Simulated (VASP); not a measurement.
# CoOs (P-6m2) in VASP: single point with PBEsol

Aim: the single point of CoOs with PBEsol.

All numbers are computed with VASP 6.6.1; they aren't measurements. Logs are shortened: lines on timing, memory, paths and dates and some standing lists are left out, and cuts for length are marked.

**1. The cell of the first run**

The structure is hexagonal, space group P-6m2 (No. 187). The conventional cell has a = 2.671 Å, b = 2.671 Å, c = 4.117 Å, α = 90.00°, β = 90.00°, γ = 120.00°. Within 3.4 Å of Co (site symmetry -6m2) lie 6 Os at 2.57 Å and 6 Co at 2.67 Å. Within 3.4 Å of Os (site symmetry -6m2) lie 6 Co at 2.57 Å and 6 Os at 2.67 Å.

**2. Single point, PBEsol, collinear spin, ferromagnetic start**

The input, INCAR:

```
PREC = Accurate ; ENCUT = 520
EDIFF = 1E-6 ; ISMEAR = -1
SIGMA = 0.1 ; LREAL = False
LASPH = True ; NELM = 150
ALGO = Normal ; ISIF = 2
LWAVE = False ; LCHARG = True
ISPIN = 2 ; MAGMOM = 0.47 0
LORBIT = 11 ; NUPDOWN = 0.47
LMAXMIX = 4 ; GGA = PS
LELF = True ; LVHAR = True
NBANDS = 20
```

The input, KPOINTS:

```
Automatic mesh
0
Gamma
  14 14 8
```

The input, POSCAR:

```
CoOs
1.0
    2.6712738749      0.0000000000      0.0000000000
   -1.3356369374      2.3133910361      0.0000000000
    0.0000000000      0.0000000000      4.1165570000
Co Os
1 1
Direct
    0.6666666667      0.3333333333      0.5000000000
    0.3333333333      0.6666666667      0.0000000000
```

Potentials or basis: VASP PAW PBE potentials, release 64 (Co, Os).

On the command line:

```sh
> cat potpaw_PBE.64/Co/POTCAR potpaw_PBE.64/Os/POTCAR > POTCAR
> mpirun -np 1 vasp_std > vasp.out
```

OUTCAR:

```text
PREC = Accurate
   ENCUT = 520
   EDIFF = 1E-6
   ISMEAR = -1
   LREAL = False
   LASPH = True
   NELM = 150
   ISIF = 2
   ISPIN = 2
   LORBIT = 11
   NUPDOWN = 0.47
   GGA = PS

 ion  position               nearest neighbor table
   1  0.667  0.333  0.500-   2 2.57   2 2.57   2 2.57   2 2.57   2 2.57   2 2.57
   2  0.333  0.667  0.000-   1 2.57   1 2.57   1 2.57   1 2.57   1 2.57   1 2.57

  LATTYP: Found a hexagonal cell.
 ALAT       =     2.6712738749
 C/A-ratio  =     1.5410464044

  Lattice vectors:

 A1 = (   2.6712738749,   0.0000000000,   0.0000000000)
 A2 = (  -1.3356369374,   2.3133910361,   0.0000000000)
 A3 = (   0.0000000000,   0.0000000000,   4.1165570000)

Analysis of symmetry for initial positions (statically):
=====================================================================
 Subroutine PRICEL returns:
 Original cell was already a primitive cell.

 Routine SETGRP: Setting up the symmetry group for a
 hexagonal supercell.

 Subroutine GETGRP returns: Found 12 space group operations
 (whereof 12 operations were pure point group operations)
 out of a pool of 24 trial point group operations.

The static configuration has the point symmetry D_3h.

Analysis of symmetry for dynamics (positions and initial velocities):
=====================================================================
 Subroutine PRICEL returns:
 Original cell was already a primitive cell.

 Routine SETGRP: Setting up the symmetry group for a
 hexagonal supercell.

 Subroutine GETGRP returns: Found 12 space group operations
 (whereof 12 operations were pure point group operations)
 out of a pool of 24 trial point group operations.

The dynamic configuration has the point symmetry D_3h.

Analysis of structural, dynamic, and magnetic symmetry:
=====================================================================
 Subroutine PRICEL returns:
 Original cell was already a primitive cell.

 Routine SETGRP: Setting up the symmetry group for a
 hexagonal supercell.

 Subroutine GETGRP returns: Found 12 space group operations
 (whereof 12 operations were pure point group operations)
 out of a pool of 24 trial point group operations.

The overall configuration has the point symmetry D_3h.

 Subroutine INISYM returns: Found 12 space group operations
[... 107 lines left out ...]
   PSTRESS=    0.0 pullay stress
   NELECT =      17.0000    total number of electrons
   NUPDOWN=       0.4700    fix difference up-down
   EMIN   =  10.00;   EMAX   =-10.00  energy-range for DOS
   EFERMI =   0.00;   METHOD = LEGACY
   ISMEAR =    -1;   SIGMA  =   0.10  broadening in eV -4-tet -1-fermi 0-gaus
   EFERMI_NEDOS =   21; number of points for ismear=-14 and -15
   IALGO  =     38    algorithm
   IMIX   =      4    mixing-type and parameters
     AMIX     =   0.40;   BMIX     =  1.00
     AMIX_MAG =   1.60;   BMIX_MAG =  1.00
  volume/ion in A,a.u.               =      12.72        85.84
  Fermi-wavevector in a.u.,A,eV,Ry     =   1.431278  2.704723 27.872299  2.048556
  Thomas-Fermi vector in A             =   2.551032
   LORBIT       =     11    0 simple, 1 ext, 2 COOP (PROOUT), +10 PAW based schemes
   GGA     = PS    functional components
   LHFCALC =     F    Hartree Fock is set to
   AEXX    =    0.0000 exact exchange contribution
   IVDW    =     0    specifies the selected vdW correction
   LEPSILON=     F    determine dielectric tensor
   LRPA    =     F    only Hartree local field effects (RPA)
 spin polarized calculation
  energy-cutoff  :      520.00
  volume of cell :       25.44
 maximum number of plane-waves:       703
 NGX is ok and might be reduce to    20
   NGX =  9   NGY =  9   NGZ = 15

 number of electron      17.0000002 magnetization       0.4700000

 Free energy of the ion-electron system (eV)
  ---------------------------------------------------
  ext. energy  EPLUGINS =         0.00000000
  ---------------------------------------------------
  free energy    TOTEN  =       -19.70439998 eV

  energy without entropy =      -19.61769303  energy(sigma->0) =      -19.66104650

 E-fermi :   9.2822     XC(G=0): -13.7556

 val. band max:        9.2588624280   @ k =   0.3571   0.2857   0.2500
 cond. band min:       9.2267813968   @ k =   0.2857   0.1429   0.3750
 fundamental gap:     -0.0320810312
 Fermi energy:         9.2248395212

 spin component 1

 k-point     1 :       0.0000    0.0000    0.0000
  band No.  band energies     occupation
      1      -0.7539      1.00000
      2       2.8903      1.00000
      3       6.6184      1.00000
      4       6.6184      1.00000
      5       7.1659      1.00000
      6       7.5305      1.00000
[... 541 lines left out ...]
     19      25.9999      0.00000
     20      38.2546      0.00000

 [... further k-points ...]

 spin component 2

 k-point     1 :       0.0000    0.0000    0.0000
  band No.  band energies     occupation
      1      -0.7575      1.00000
      2       2.9465      1.00000
      3       6.6419      1.00000
      4       6.6419      1.00000
      5       7.6533      1.00000
      6       7.9621      1.00000
[... 541 lines left out ...]
     19      26.0425      0.00000
     20      38.2699      0.00000

 [... further k-points ...]
[... 5 lines left out ...]
  --------------------------------------------------------------------------------------
  -------------------------------------------------------------------------------------
  Total       -2.2013329     -2.2013329     -2.1939768     -0.0000000     -0.0000000      0.0000000
  in kB     -138.6419675   -138.6419675   -138.1786752     -0.0000000     -0.0000000      0.0000000
  external PRESSURE =    -138.4875367 kB  Pullay stress =       0.0000000 kB

 VOLUME and BASIS-vectors are now :
 -----------------------------------------------------------------------------
  energy-cutoff  :      520.00
  volume of cell :       25.44
      direct lattice vectors                 reciprocal lattice vectors
     2.671273875  0.000000000  0.000000000     0.374353229  0.216132937  0.000000000
    -1.335636937  2.313391036  0.000000000     0.000000000  0.432265875  0.000000000
     0.000000000  0.000000000  4.116557000     0.000000000  0.000000000  0.242921451

 POSITION                                       TOTAL-FORCE (eV/Angst)
 -----------------------------------------------------------------------------------
      1.33564      0.77113      2.05828         0.000000      0.000000      0.000000
     -0.00000      1.54226      0.00000        -0.000000      0.000000      0.000000
 -----------------------------------------------------------------------------------
    total drift:                               -0.000000      0.000000      0.000000

  FREE ENERGIE OF THE ION-ELECTRON SYSTEM (eV)
  ---------------------------------------------------
  free  energy   TOTEN  =       -19.7043999816 eV

  energy  without entropy=      -19.6176930266  energy(sigma->0) =      -19.66104650

 total charge

# of ion       s       p       d       tot
------------------------------------------
    1        0.450   0.529   7.294   8.273
    2        0.689   0.744   5.985   7.418
--------------------------------------------------
tot          1.139   1.273  13.279  15.691

 magnetization (x)

# of ion       s       p       d       tot
------------------------------------------
    1       -0.001  -0.005   0.534   0.528
    2       -0.002  -0.013  -0.036  -0.051
--------------------------------------------------
tot         -0.003  -0.018   0.498   0.477
```

OSZICAR:

```text
N       E                     dE             d eps       ncg     rms          rms(c)
DAV:   1     0.925220426138E+02    0.92522E+02   -0.71418E+03  9760   0.960E+02
DAV:   2    -0.167565198134E+02   -0.10928E+03   -0.94978E+02  9704   0.238E+02
DAV:   3    -0.220423100614E+02   -0.52858E+01   -0.50587E+01 11104   0.562E+01
DAV:   4    -0.220990171152E+02   -0.56707E-01   -0.56647E-01 10936   0.531E+00
DAV:   5    -0.221002832123E+02   -0.12661E-02   -0.12660E-02 10972   0.830E-01    0.207E+01
DAV:   6    -0.287844358808E+02   -0.66842E+01   -0.18876E+01 10968   0.953E+01    0.282E+01
DAV:   7    -0.198199812140E+02    0.89645E+01   -0.58550E+00 12516   0.688E+01    0.441E+00
DAV:   8    -0.197848701793E+02    0.35111E-01   -0.48083E-01 13276   0.656E+00    0.304E+00
DAV:   9    -0.197101416891E+02    0.74728E-01   -0.86491E-02 13920   0.532E+00    0.988E-01
DAV:  10    -0.197049164606E+02    0.52252E-02   -0.55006E-03 10956   0.805E-01    0.344E-01
DAV:  11    -0.197044672106E+02    0.44925E-03   -0.78494E-04 13308   0.418E-01    0.201E-01
DAV:  12    -0.197044886672E+02   -0.21457E-04   -0.97940E-05 12720   0.845E-02    0.124E-01
DAV:  13    -0.197044050985E+02    0.83569E-04   -0.69989E-05 13408   0.154E-01    0.232E-02
DAV:  14    -0.197044014630E+02    0.36354E-05   -0.55082E-06 12084   0.232E-02    0.785E-03
DAV:  15    -0.197044001360E+02    0.13271E-05   -0.38010E-07  5528   0.753E-03    0.205E-03
DAV:  16    -0.197043999816E+02    0.15433E-06   -0.24875E-07  5140   0.465E-03
   1 F= -.19704400E+02 E0= -.19661047E+02  d E =-.867070E-01  mag=     0.4700
```

stdout:

```text
POSCAR found type information on POSCAR CoOs
 POSCAR found :  2 types and       2 ions
 scaLAPACK will be used
 -----------------------------------------------------------------------------
|                                                                             |
|                                                                             |
|     You enforced a specific xc type in the INCAR file but a different       |
|     I HOPE YOU KNOW WHAT YOU ARE DOING!                                     |
|                                                                             |
 -----------------------------------------------------------------------------

 LDA part: xc-table for (Slater+PW92), standard interpolation
 POSCAR, INCAR and KPOINTS ok, starting setup
 FFT: planning ... GRIDC
 FFT: planning ... GRID_SOFT
 FFT: planning ... GRID
 WAVECAR not read
 entering main loop
```

It took 1.7 min on 1 thread of Intel Xeon Platinum 8259CL at 2.50GHz (Skylake/Cascade Lake), shared host; peak memory 0.22 GiB.

Results:

```yaml
Free_energy: -19.7044 eV
Pressure: -13.8 GPa
Net_moment: 0.47 μB per cell
Site_moments: Co +0.53; Os -0.05 μB
Valence_electrons_inside_the_program's_atomic_spheres: Co 8.27; Os 7.42
```

Caveat: the PAW data sets were made with another functional, which shifts forces and pressure a little; spin-orbit coupling is left out, which moves the levels of the heavy elements; the total moment is fixed, so each spin has its own Fermi level.
